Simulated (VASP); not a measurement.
# BaAu2 (P6/mmm) in VASP: notebook, part 2 of 2

VASP 6.6.1. Earlier steps stand in the parts before.

**3. Electric field gradients, LDA**

INCAR reads:

```
SYSTEM = BaAu2
PREC = Accurate ; ENCUT = 520
EDIFF = 1E-8 ; ISMEAR = -1
SIGMA = 0.05 ; LREAL = .FALSE.
LASPH = .TRUE. ; NELM = 100
ALGO = Normal ; ISIF = 2
LWAVE = .FALSE. ; LCHARG = .FALSE.
LEFG = .TRUE. ; NBANDS = 23
```

KPOINTS reads:

```
Automatic mesh
0
G
  8 8 8
  0 0 0
```

POSCAR reads:

```
BaAu2
1.0
    4.8604297130      0.0000000000      0.0000000000
   -2.4302148565      4.2092556047      0.0000000000
    0.0000000000      0.0000000000      4.2140552400
Ba Au
1 2
Direct
    0.0000000000      0.0000000000      0.0000000000
    0.6666666667      0.3333333333      0.5000000000
    0.3333333333      0.6666666667      0.5000000000
```

Potentials or basis: VASP PAW LDA potentials, release 64 (Ba_sv, Au).

The run is started by

```
cat potpaw_LDA.64/Ba_sv/POTCAR potpaw_LDA.64/Au/POTCAR > POTCAR
mpirun -np 1 vasp_std > vasp.out
```

OUTCAR:

```text
SYSTEM = BaAu2
   PREC = Accurate
   ENCUT = 520
   EDIFF = 1E-8
   ISMEAR = -1
   LREAL = .FALSE.
   LASPH = .TRUE.
   NELM = 100
   ISIF = 2

 ion  position               nearest neighbor table
   1  0.000  0.000  0.000-   2 3.51   3 3.51   2 3.51   3 3.51   3 3.51   3 3.51   2 3.51   2 3.51
                             2 3.51   2 3.51   3 3.51   3 3.51
   2  0.667  0.333  0.500-   3 2.81   3 2.81   3 2.81   1 3.51   1 3.51   1 3.51   1 3.51   1 3.51
                             1 3.51
   3  0.333  0.667  0.500-   2 2.81   2 2.81   2 2.81   1 3.51   1 3.51   1 3.51   1 3.51   1 3.51
                             1 3.51

  LATTYP: Found a hexagonal cell.
 ALAT       =     4.8604297130
[... 851 lines left out ...]
---------------------------------------------------------------------
 ion       V_xx      V_yy      V_zz      V_xy      V_xz      V_yz
---------------------------------------------------------------------
   1      -1.546    -1.546     3.092     0.000    -0.000    -0.000
   2    -128.454  -128.454   256.908     0.000     0.000     0.000
   3    -128.454  -128.454   256.908     0.000     0.000     0.000
---------------------------------------------------------------------

 Electric field gradients after diagonalization (V/A^2)
 (convention: |V_zz| > |V_xx| > |V_yy|)
----------------------------------------------------------------------
 ion       V_xx      V_yy      V_zz     asymmetry (V_yy - V_xx)/ V_zz
----------------------------------------------------------------------
   1      -1.546    -1.546     3.092       0.000
   2    -128.454  -128.454   256.908       0.000
   3    -128.454  -128.454   256.908       0.000
----------------------------------------------------------------------

           NMR quadrupolar parameters

 Cq : quadrupolar parameter    Cq=e*Q*V_zz/h
 eta: asymmetry parameters     (V_yy - V_xx)/ V_zz
 Q  : nuclear electric quadrupole moment in mb (millibarn)
----------------------------------------------------------------------
 ion       Cq(MHz)       eta       Q (mb)
----------------------------------------------------------------------
   1       0.007       0.000       1.000
   2       0.621       0.000       1.000
   3       0.621       0.000       1.000
----------------------------------------------------------------------
```

OSZICAR:

```text
N       E                     dE             d eps       ncg     rms          rms(c)
DAV:   1     0.185516683279E+03    0.18552E+03   -0.15259E+04  2300   0.128E+03
DAV:   2    -0.621029097388E+01   -0.19173E+03   -0.17647E+03  2732   0.254E+02
DAV:   3    -0.137593352954E+02   -0.75490E+01   -0.74541E+01  2996   0.474E+01
DAV:   4    -0.139248315225E+02   -0.16550E+00   -0.16540E+00  2961   0.648E+00
DAV:   5    -0.139278188805E+02   -0.29874E-02   -0.29867E-02  3088   0.727E-01    0.791E+00
DAV:   6    -0.130633894411E+02    0.86443E+00   -0.37898E+00  2678   0.131E+01    0.474E+00
DAV:   7    -0.130329835413E+02    0.30406E-01   -0.14335E-01  2533   0.241E+00    0.268E+00
DAV:   8    -0.130169698804E+02    0.16014E-01   -0.19180E-02  2839   0.822E-01    0.214E-01
DAV:   9    -0.130165245911E+02    0.44529E-03   -0.27540E-03  2642   0.348E-01    0.980E-02
DAV:  10    -0.130165330943E+02   -0.85031E-05   -0.16170E-04  2728   0.729E-02    0.136E-02
DAV:  11    -0.130165330581E+02    0.36173E-07   -0.43550E-06  2770   0.109E-02    0.646E-03
DAV:  12    -0.130165330866E+02   -0.28529E-07   -0.71566E-07  2740   0.474E-03    0.164E-03
DAV:  13    -0.130165330753E+02    0.11290E-07   -0.59462E-08  2733   0.147E-03    0.525E-04
DAV:  14    -0.130165330753E+02    0.14552E-10   -0.54319E-09  1675   0.441E-04
   1 F= -.13016533E+02 E0= -.13012626E+02  d E =-.781387E-02
```

stdout:

```text
POSCAR found type information on POSCAR BaAu
 POSCAR found :  2 types and       3 ions
 scaLAPACK will be used
 LDA part: xc-table for (Slater(with rela. corr.)+CA(PZ))
 , standard interpolation
 POSCAR, INCAR and KPOINTS ok, starting setup
 FFT: planning ... GRIDC
 FFT: planning ... GRID_SOFT
 FFT: planning ... GRID
 WAVECAR not read
 entering main loop
ion   1

ion   2

ion   3
```

Run time: 47 s. Hardware: 1 thread of AMD EPYC 9R14 (Zen 4), shared host; peak memory 0.2 GiB.

What came out:

```
Free energy            : -13.0165 eV
Pressure               : -4.4 GPa
Band gap on the k mesh : none (metal or under the smearing width)
```

Levels at points of the mesh, in eV from the Fermi level:
| k point | band 13 | band 14 | band 15 | band 16 | band 17 | band 18 | band 19 | band 20 |
| --- | --- | --- | --- | --- | --- | --- | --- | --- |
| (0.00, 0.00, 0.00) | -3.67 | -3.42 | -3.42 | 1.00 | 1.00 | 1.71 | 2.88 | 3.67 |
| (0.50, 0.00, 0.00) | -3.34 | -3.13 | -2.93 | -1.94 | 1.78 | 1.81 | 2.38 | 4.27 |
| (0.00, 0.00, 0.50) | -3.26 | -3.26 | -3.15 | -1.82 | 3.32 | 3.32 | 3.65 | 3.65 |
| (0.50, 0.00, 0.50) | -3.25 | -2.87 | -2.19 | -1.59 | 0.06 | 0.35 | 1.37 | 4.81 |

Electric field gradients, principal values (V/Å²):
| atom | Vxx | Vyy | Vzz |
| --- | --- | --- | --- |
| 1 Ba | -1.546 | -1.546 | 3.092 |
| 2 Au | -128.454 | -128.454 | 256.908 |
| 3 Au | -128.454 | -128.454 | 256.908 |

The run has no spin-orbit coupling, so splittings on Au, Ba are missing.
